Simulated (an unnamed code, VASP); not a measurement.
**MoSeS in two plane-wave programs**

One calculation is typed for both programs; each brings its own data sets. How far apart do they land? The structure shown is the start of the unnamed-code relaxation below; VASP solves that cell, so the two are compared at the walk's first step.

Main program and level: unnamed code; plane waves, with VASP 6.6.1 beside it; PBE.

### Step 1. Set-up

The cell holds 3 atoms: 1 Mo, 1 Se and 1 S. Cell: a = 3.277 Å, b = 3.277 Å, c = 30.191 Å, α = 90.0°, β = 90.0°, γ = 60.0°. As first built, before any earlier steps moved the atoms or strained the cell (in the runner's words): the S of the upper face replaced by Se in a single layer of MoS2. Vacuum lies along c. The height across the vacuum is the one that the program set for its solve, not the one typed.

### Step 2. The unnamed code: relaxation, PBE

The unnamed code runs on its default PAW (the set named soft_2) files.

The two programs are compared at the cell with which this relaxation starts, whose forces are those of its first step.

File input.yaml:

```yaml
crystal:
  lattice:
    - [3.2771978, 0.0, 0.0]
    - [1.6385989, 2.83813655, 0.0]
    - [0.0, 0.0, 19.08115]
  atoms:
    - { symbol: Mo, position: [0.66666667, 0.66666667, 0.50016713] }
    - { symbol: Se, position: [0.0, 0.0, 0.58373247] }
    - { symbol: S, position: [0.0, 0.0, 0.41626753] }
  periodic: [true, true, false]
kpoints:
  mp_grid: { grid: [9, 9, 1] }
scf:
  occupations: { method: fermi_dirac, width: 0.05 }
hamiltonian:
  xc: pbe
  pseudopotentials: { kind: paw }
output:
  forces: true
  stress: true
relax:
  f_tol: 0.02
  max_steps: 50
  cell: {}
```

Started as:

```sh
dft run input.yaml --threads 4 --pin off --max-ram 8192MiB --backend cpu --events-out ev --progress --plain --runs-dir out
```

Numbers of over 12 decimals in the logs are rounded to 6 here.

Output:

```text
Warning: crystal.periodic: the lattice vector that does not repeat stood 0.000° off the slab's normal, 19.081 Å along it as the deck builds it. The run solves the slab on a vector along the normal, 30.191 Å long, with every atom where it was (on the deck's vector they left 15.89 Å outside them, and the widest stretch free of ions among them is 1.60 Å). A fractional position that the run reports is one of the run's ce [...]
crystal.periodic: the lattice vector that does not repeat stood 0.000° off the slab's normal, 19.081 Å along it as the deck builds it. The run solves the slab on a vector along the normal, 30.191 Å long, with every atom where it was (on the deck's vector they left 15.89 Å outside them, and the widest stretch free of ions among them is 1.60 Å). A fractional position that the run reports is one of the run's cell, which [...]
Engine: dft, aarch64-unknown-linux-gnu
Pseudopotentials: kind: paw
Pseudopotential: Mo, paw, valence charge 14, recommended cutoff 420 eV (normal), Mo.paw
Pseudopotential: Se, paw, valence charge 16, recommended cutoff 420 eV (normal), Se.paw
Pseudopotential: S, paw, valence charge 6, recommended cutoff 420 eV (normal), S.paw
Functional definition: PBE
  parameter kappa = 0.804
  parameter beta = 0.066725
  exchange = pbe_x(kappa = kappa, mu = beta*pi^2/3)
  correlation = pbe_c(beta = beta)
Crystal: 3 atoms, lattice volume = 280.809 Å³
Basis set: ecut = 420 eV, 5561 PW (Γ), exchange–correlation on 48×48×432 points (8 copies of the dense FFT grid, shifted against one another)
Bands: 22, of which v1, the nominal top of the filled ones, is band 18 counted from 1 (17 counted from 0)
Symmetry: 6 space group operations
Space group: P3m1 (ITA 156), of the structure as read, at distance tolerance 6.5e-5 Å
k-points: 12 of 81 (time reversal used)
Non-local potential: Mo, projectors of the file, l = 0: 3, l = 1: 2, l = 2: 2, l = 3: 1
Non-local potential: Se, projectors of the file, l = 0: 2, l = 1: 2, l = 2: 3, l = 3: 1
Non-local potential: S, projectors of the file, l = 0: 2, l = 1: 2, l = 2: 2
PAW form: soft (Blöchl's): semilocal exchange-correlation on the pseudo side does not see the compensation charge
PAW one-centre angular grid: Mo, 590 points (default); XC on 64 Gauss nodes
PAW one-centre angular grid: Se, 590 points (default); XC on 64 Gauss nodes
PAW one-centre angular grid: S, 110 points (default); XC on 64 Gauss nodes
Initial density: superposition of atomic densities (neutral atoms: chi_scale 0, normalization atom), corrected by the library's trained network
Initial wavefunctions: pseudopotential atomic-orbital guess
Functional: x = pbe(κ = 0.804, μ = 0.219515), c = pbe(β = 0.066725)
SCF iter   1: F=—  HF=-11329.377720 eV  |F-HF|=—  |Δ(HF+E_count)|=         —  Δρ=2.86e-3  dr2=1.52e-1  ethr=1.77e-3  ⟨swp⟩=13.5  Hψ=2118  notcnv=0
[...]
Crystal: 3 atoms, lattice volume = 276.057 Å³
Basis set: ecut = 420 eV, 5489 PW (Γ), exchange–correlation on 48×48×432 points (8 copies of the dense FFT grid, shifted against one another)
iter 1 solved again at ethr=8.29e-7 eV; its pass at ethr=3.10e-3 eV (dr2=2.99e-4 eV) is discarded
SCF iter   1: F=—  HF=-11329.494310 eV  |F-HF|=—  |Δ(HF+E_count)|=         —  Δρ=2.36e-4  dr2=2.65e-4  ethr=8.29e-7  ⟨swp⟩=4.4  Hψ=2147  notcnv=0
preconditioner: auto → Resta (q_TF=auto, 1.943 Å⁻¹)  ε∞=2.5  [insulator: Δε(μ)=1.576 eV  Ē_g=7.810 eV  σ=0.050 eV  W_gap=1.00  n_scr=18 (ndim 8)  ℏωp=9.5 eV  f_vac=0.767  D(μ)=0.00/eV (n_scr^D=0)  ε∞_Penn≈2.5  vacuum switching on, ρ_ref=4.4e-3 e/Å³]
SCF iter   2: F=—  HF=-11329.494294 eV  |F-HF|=—  |Δ(HF+E_count)|=   1.56e-5  Δρ=1.44e-4  dr2=1.94e-4  ethr=7.37e-7  ⟨swp⟩=2.9  Hψ=400  notcnv=0
SCF iter   3: F=—  HF=-11329.494287 eV  |F-HF|=—  |Δ(HF+E_count)|=   7.61e-6  Δρ=9.73e-5  dr2=1.19e-4  ethr=5.39e-7  ⟨swp⟩=2.8  Hψ=340  notcnv=0
SCF iter   4: F=—  HF=-11329.494278 eV  |F-HF|=—  |Δ(HF+E_count)|=   8.72e-6  Δρ=4.53e-5  dr2=9.70e-6  ethr=3.30e-7  ⟨swp⟩=2.6  Hψ=343  notcnv=0
SCF iter   5: F=—  HF=-11329.494277 eV  |F-HF|=—  |Δ(HF+E_count)|=   6.03e-7  Δρ=2.27e-5  dr2=1.65e-6  ethr=2.69e-8  ⟨swp⟩=3.0  Hψ=419  notcnv=0
SCF iter   6: F=-11329.494278 eV  HF=-11329.494278 eV  |F-HF|=2.04e-8  |Δ(HF+E_count)|=   4.44e-8  Δρ=6.08e-6  dr2=9.77e-8  ethr=8.33e-10  ⟨swp⟩=5.4  Hψ=1424  notcnv=0
SCF 4 converged in 6 iterations: F = -11329.494278 eV  dr2 = 9.77e-8
relax step   4: F+E_penalty+E_count = -11329.49427754 eV  Δ(F+E_penalty+E_count) = -5.952e-4 eV  max|allowed force component| = 5.732e-2 eV/Å  Δτ_max = 0.0056 Å  P = +0.032 N/m  Ω = 276.057 Å³  energy of the carried Pulay correction = +1.163e-4 eV  fix = [c, alpha, beta]  reactions: c +0.000 N/m  (6 SCF iters, dr2 threshold 3.00e-7 eV, accepted)
[...]
relax step   5: F+E_penalty+E_count = -11329.49438224 eV  Δ(F+E_penalty+E_count) = -1.047e-4 eV  max|allowed force component| = 2.354e-2 eV/Å  Δτ_max = 0.0039 Å  P = +0.057 N/m  Ω = 276.296 Å³  energy of the carried Pulay correction = +1.104e-4 eV  fix = [c, alpha, beta]  reactions: c +0.000 N/m  (6 SCF iters, dr2 threshold 2.05e-7 eV, accepted)
[...]
relax step   6: F+E_penalty+E_count = -11329.49440275 eV  Δ(F+E_penalty+E_count) = -2.051e-5 eV  max|allowed force component| = 1.279e-4 eV/Å  Δτ_max = 0.0010 Å  P = +0.001 N/m  Ω = 276.374 Å³  energy of the carried Pulay correction = +1.085e-4 eV  fix = [c, alpha, beta]  reactions: c +0.000 N/m  (5 SCF iters, dr2 threshold 3.46e-8 eV, accepted)
[...]
relax step   7: F+E_penalty+E_count = -11329.49428711 eV  Δ(F+E_penalty+E_count) = +1.156e-4 eV  max|allowed force component| = 1.006e-4 eV/Å  Δτ_max = 0.0000 Å  P = +0.001 N/m  Ω = 276.374 Å³  fix = [c, alpha, beta]  reactions: c +0.000 N/m  stress off target by 1.14e-3 N/m on what of the cell is left free  SCF on the basis re-selected at this cell (its energy is not comparable with the rows above)  (6 SCF iters)
basis re-selected at this cell: Δ(F+E_penalty+E_count) = +1.156e-4 eV, ΔP = +0.000 N/m vs the last step (what re-selecting the basis moved, of the pressure what is left beyond the Pulay correction that the steps carried, after the strain that the cell walked since its last selection, with what the two solves' SCF thresholds leave and, on support functions, any second-order correction that the steps lacked; it is no m [...]
SCF converged after 6 iterations
Free energy (F): -11329.494287 eV
Harris-Foulkes:  -11329.494287 eV  (|F-HF|=1.95e-10)
Internal energy: -11329.494287 eV  (E = F + TS)
E sigma→0 (E₀):  -11329.494287 eV
Entropy (-TS):   -0.000000 eV (-0.000 meV/atom)
Fermi energy:    -4.852134 eV
--- Per-component energies (eV) ---
  E_band       = -1096.952485
  E_kinetic    = 666.469252
  E_local      = -81120.441227  (includes V_loc(G=0)·N_el)
  E_nonlocal   = -424.520441
  E_hartree    = 40063.203264
  E_xc         = -385.125370
  E_vxc        = -415.064575  (∫ρ·V_xc dr)
  E_paw        = -5712.751449  (= ΣΔE_a)
  E_vpaw       = 70.198678  (= ΣTr[D̂ρ^β])
  E_aug_tail   = -0.000556  (compensation charges beyond the density's cutoff)
  E_ewald      = 35583.672239
  E_smearing   = -0.000000  (= −TS)
  E_closure    = -0.000000  (closes the sum)
  Σ components = -11329.494287   (vs F -11329.494287, Δ=0.00e0)
--- Forces (eV/Å), atoms counted from 1 ---
  atom   1  Mo     0.00000000     0.00000000    -0.00009267
  atom   2  Se    -0.00000000     0.00000000     0.00010054
  atom   3  S      0.00000000     0.00000000    -0.00000805
  max |Σ_I F_I| component: 1.80e-7 eV/Å
--- 2D stress c σ (N/m, compression-positive) ---
        0.001143      -0.000000       0.000000
       -0.000000       0.001143      -0.000000
        0.000000      -0.000000       0.000000
  P = ½ c Tr σ = 0.0011 N/m
--- Relaxed structure (6 steps of the walk, 6 accepted, 1 SCFs on fresh bases) ---
  F+E_penalty+E_count = -11329.49428711 eV   max|allowed force component| = 1.006e-4 eV/Å   (the final SCF, on the basis selected at the relaxed cell)
  cell:  # Å, volume = 276.3742 Å³
    - [3.251215, 0, 0]
    - [1.625608, 2.815635, 0]
    - [0, 0, 30.190847279762]
  atoms:
    - { symbol: Mo, position: [0.666667, 0.666667, 0.314102] }
    - { symbol: Se, position: [5.496127914751264e-19, -1.6447748635510555e-17, 0.370541] }
    - { symbol: S, position: [1.363530227165395e-19, -1.6447748635510555e-17, 0.263488] }
```

The job ended after 13 s (4 threads of Arm Neoverse V2, shared host; peak memory 0.56 GiB).

In the SCF lines HF is the Harris–Foulkes energy and dr2 the Hartree energy of the density residual, in eV; the loop may stop once dr2 is under the threshold and the program's other checks hold. Hψ counts applications of the Hamiltonian.

### Step 3. VASP: single point, PBE, start cell

The same cell, functional, mesh and smearing now go to VASP, with its own data sets.

Lines of VASP's logs that name or quote its potential files are left out.

File INCAR:

```
SYSTEM = MoSeS
PREC = Accurate
ENCUT = 400
EDIFF = 1E-06
NELM = 120
ISMEAR = -1
SIGMA = 0.05
LREAL = .FALSE.
ALGO = Normal
GGA = PE
NBANDS = 19
LASPH = .TRUE.
LORBIT = 11
LWAVE = .FALSE.
LCHARG = .FALSE.
ISIF = 2
LDIPOL = .TRUE.
IDIPOL = 3
DIPOL = 0.5 0.5 0.316
LVHAR = .TRUE.
GGA_COMPAT = .FALSE.
EFERMI = MIDGAP
NELMDL = -8
KPAR = 2
```

File POSCAR:

```
MoSeS
1.0
    3.2771980000      0.0000000000      0.0000000000
    1.6385990000      2.8381370000      0.0000000000
    0.0000000000      0.0000000000     30.1908470000
Mo Se S
1 1 1
Direct
    0.6666667254      0.6666665492      0.3161144833
    0.0000000000      0.0000000000      0.3689292652
    0.0000000000      0.0000000000      0.2630884453
```

File KPOINTS:

```
Automatic mesh
0
Gamma
9 9 1
0 0 0
```

The projector-augmented-wave data sets are Mo_sv, Se and S (PBE family, release 64).

Started as:

```sh
mpirun -np 2 vasp_std
```

Output:

```text
[banner, memory and clock lines left out]
running    2 mpi-ranks, on    1 nodes
 distrk:  each k-point on    1 cores,    2 groups
 distr:  one band on    1 cores,    1 groups

 POSCAR found type information on POSCAR MoSeS
 POSCAR found :  3 types and       3 ions
 LDA part: xc-table for (Slater+PW92), standard interpolation
 POSCAR, INCAR and KPOINTS ok, starting setup
 FFT: planning ... GRIDC
 FFT: planning ... GRID_SOFT
 FFT: planning ... GRID
 WAVECAR not read
 entering main loop
       N       E                     dE             d eps       ncg     rms          rms(c)
DAV:   1     0.130308067641E+03    0.13031E+03   -0.11580E+04   648   0.829E+02
DAV:   2    -0.930446438525E+01   -0.13961E+03   -0.13503E+03   619   0.191E+02
DAV:   3    -0.219328691771E+02   -0.12628E+02   -0.12576E+02   666   0.526E+01
DAV:   4    -0.220660082487E+02   -0.13314E+00   -0.13284E+00   588   0.613E+00
DAV:   5    -0.220684004662E+02   -0.23922E-02   -0.23909E-02   593   0.807E-01
DAV:   6    -0.220684845447E+02   -0.84079E-04   -0.84078E-04   615   0.141E-01
DAV:   7    -0.220684885038E+02   -0.39590E-05   -0.39587E-05   609   0.275E-02
DAV:   8    -0.220684886938E+02   -0.19002E-06   -0.18991E-06   599   0.563E-03    0.198E+01
DAV:   9    -0.212066424037E+02    0.86185E+00   -0.11550E+01   525   0.198E+01    0.717E+00
DAV:  10    -0.210187207782E+02    0.18792E+00   -0.69350E+00   510   0.140E+01    0.543E+00
DAV:  11    -0.207686120169E+02    0.25011E+00   -0.13068E+00   522   0.660E+00    0.112E+00
DAV:  12    -0.207686594096E+02   -0.47393E-04   -0.45525E-02   524   0.131E+00    0.708E-01
DAV:  13    -0.207661070591E+02    0.25524E-02   -0.83203E-03   524   0.579E-01    0.208E-01
DAV:  14    -0.207655480136E+02    0.55905E-03   -0.79883E-04   598   0.162E-01    0.955E-02
[...]
DAV:  20    -0.207658866599E+02   -0.63652E-04   -0.19584E-06   478   0.550E-03    0.239E-03
DAV:  21    -0.207659116194E+02   -0.24959E-04   -0.91702E-07   477   0.404E-03    0.175E-03
DAV:  22    -0.207659394167E+02   -0.27797E-04   -0.79094E-07   463   0.235E-03    0.666E-04
DAV:  23    -0.207659491828E+02   -0.97661E-05   -0.44187E-07   474   0.159E-03    0.353E-04
DAV:  24    -0.207659545308E+02   -0.53480E-05   -0.12214E-07   415   0.108E-03    0.254E-04
DAV:  25    -0.207659582411E+02   -0.37103E-05   -0.10125E-07   400   0.782E-04    0.113E-04
DAV:  26    -0.207659596291E+02   -0.13881E-05   -0.18327E-08   351   0.387E-04    0.809E-05
DAV:  27    -0.207659601309E+02   -0.50175E-06   -0.71586E-09   332   0.245E-04
   1 F= -.20765960E+02 E0= -.20765960E+02  d E =-.465957E-07
```

OUTCAR, selected parts (step 3):

```text
ion  position               nearest neighbor table
   1  0.667  0.667  0.316-   2 2.47   2 2.47   2 2.47   3 2.48   3 2.48   3 2.48
   2  0.000  0.000  0.369-   1 2.47   1 2.47   1 2.47
   3  0.000  0.000  0.263-   1 2.48   1 2.48   1 2.48

  LATTYP: Found a hexagonal cell.
 ALAT       =     3.2771982414
 C/A-ratio  =     9.2123957039

 Subroutine GETGRP returns: Found  6 space group operations
 (whereof  6 operations were pure point group operations)

The static configuration has the point symmetry C_3v.

 Found     12 irreducible k-points:

   k-points           NKPTS =     12   k-points in BZ     NKDIM =     12   number of bands    NBANDS=     19

   dimension x,y,z NGX =    24 NGY =   24 NGZ =  200
   dimension x,y,z NGXF=    48 NGYF=   48 NGZF=  400

   ENCUT  =  400.0 eV  29.40 Ry    5.42 a.u.   5.34  5.34 49.23*2*pi/ulx,y,z

   NELECT =      26.0000    total number of electrons

 k-points in reciprocal lattice and weights: Automatic mesh
   0.00000000  0.00000000  0.00000000       0.012
   0.11111111 -0.00000000  0.00000000       0.074
   0.22222222 -0.00000000  0.00000000       0.074
   0.33333333  0.00000000  0.00000000       0.074
   0.44444444 -0.00000000  0.00000000       0.074
   0.22222222  0.11111111  0.00000000       0.074
   0.33333333  0.11111111  0.00000000       0.148
   0.44444444  0.11111111  0.00000000       0.148
  -0.44444444  0.11111111  0.00000000       0.074
   0.44444444  0.22222222  0.00000000       0.074
  -0.44444444  0.22222222  0.00000000       0.148
  -0.33333333  0.33333333  0.00000000       0.025

 dipolmoment           0.000000      0.000000     -0.028838 electrons x Angstroem

 average (electrostatic) potential at core
       1 -84.8436       2 -61.3121       3 -94.4626

 E-fermi :  -2.5002

 k-point     1 :       0.0000    0.0000    0.0000
  band No.  band energies     occupation
    ...
      9      -5.6670      2.00000
     10      -4.8877      2.00000
     11      -4.6178      2.00000
     12      -4.6178      2.00000
     13      -3.2462      2.00000
     14      -0.7254      0.00000
     15      -0.7254      0.00000
     16       0.0871      0.00000
     17       0.0871      0.00000
     18       1.6531      0.00000
    ...

 k-point     2 :       0.1111   -0.0000    0.0000
  band No.  band energies     occupation
    ...
      9      -5.5425      2.00000
     10      -5.4966      2.00000
     11      -4.8776      2.00000
     12      -4.2348      2.00000
     13      -3.3459      2.00000
     14      -0.9687      0.00000
     15      -0.6696      0.00000
     16      -0.4623      0.00000
     17       0.0831      0.00000
     18       1.9575      0.00000
    ...

 k-point     3 :       0.2222   -0.0000    0.0000
  band No.  band energies     occupation
    ...
      9      -6.3787      2.00000
     10      -5.4150      2.00000
     11      -5.0451      2.00000
     12      -4.3701      2.00000
     13      -3.7789      2.00000
     14      -1.1800      0.00000
     15      -0.9162      0.00000
     16      -0.6416      0.00000
     17       0.4119      0.00000
     18       2.6071      0.00000
    ...

  Total       -0.2886189     -0.2886189      0.7498798      0.0000000      0.0000000     -0.0000000
  in kB       -1.6467359     -1.6467362      4.2784936      0.0000000      0.0000000     -0.0000000
  external PRESSURE =       0.3283405 kB  Pullay stress =       0.0000000 kB

  energy-cutoff  :      400.00
  volume of cell :      280.81
      direct lattice vectors                 reciprocal lattice vectors
     3.277198000  0.000000000  0.000000000     0.305138719 -0.176171904  0.000000000
     1.638599000  2.838137000  0.000000000     0.000000000  0.352343809  0.000000000
     0.000000000  0.000000000 30.190847000     0.000000000  0.000000000  0.033122622

 POSITION                                       TOTAL-FORCE (eV/Angst)
 -----------------------------------------------------------------------------------
      3.27720      1.89209      9.54376         0.000000      0.000000     -2.575583
      0.00000      0.00000     11.13829        -0.000000      0.000000      1.563435
      0.00000      0.00000      7.94286        -0.000000     -0.000000      1.012148
 -----------------------------------------------------------------------------------
    total drift:                                0.000000      0.000617     -0.000728

  FREE ENERGIE OF THE ION-ELECTRON SYSTEM (eV)
  ---------------------------------------------------
  free  energy   TOTEN  =       -20.7659601309 eV

  energy  without entropy=      -20.7659600843  energy(sigma->0) =      -20.76596011

 vacuum level on the upper side and lower side of the slab         2.175         2.736

 total charge
# of ion       s       p       d       tot
------------------------------------------
    1        2.279   6.196   3.925  12.400
    2        1.477   2.371   0.073   3.921
    3        1.364   2.298   0.000   3.662
--------------------------------------------------
tot          5.119  10.866   3.998  19.983

[... 3 further parts left out ...]
```

This run has no spin polarisation, so a moment on Mo, if there is one, isn't seen.

### Step 4. Differences

Known differences besides the potentials themselves: the unnamed code cuts the interaction across the vacuum, VASP repeats the sheet with a dipole correction (LDIPOL); the data sets hold 36 valence electrons in the unnamed code (on its default PAW (the set named soft_2) files) and 26 in VASP; the cutoff is 420 eV in the unnamed code and 400 eV in VASP. Total energies have different zeros and are not compared.

Forces (eV/Å; atoms numbered as in POSCAR):

```csv
atom,"unnamed code x, y, z","VASP x, y, z"
Mo1,"0.000, 0.000, -2.528","0.000, 0.000, -2.576"
Se2,"0.000, 0.000, 1.517","0.000, 0.000, 1.563"
S3,"0.000, 0.000, 1.010","0.000, 0.000, 1.012"
```

The forces differ by 22 meV/Å r.m.s., which is 2.1 % of the r.m.s. force of 1.059 eV/Å (both taken over all components). Where the cell holds vacuum, a pressure given here is an average over it and none of the material.

### Step 5. Summary of results

```yaml
r_m_s_force_difference_single_point_pbe_start_cell: 2.1 % of the r.m.s. force
```

What this shows: The r.m.s. force difference is 2.1 % of the r.m.s. force (single point, PBE, start cell), within the 3 % picked in this series as the mark of a large difference. The data sets hold unlike numbers of valence electrons (36 in the unnamed code and 26 in VASP), so part of the differences may come from the potentials. Such differences can come from data sets, numerical settings and the points named under the comparisons, not from the functional's error against experiment.

[Lines on the potential files, build, host, timing and source positions are cut from VASP's logs without a mark.]

[Logs are printed without paths, hosts, clocks, repeated set-up lines and the standing remarks that a program may print on its own settings, such as how far it seeks lower states.]

[Hosts, paths, dates, database ids (printed as entryN), source tags and the programs' standing remarks are cut or masked in the printed files.]

[VASP runs that did not converge can be left out without a line of their own.]
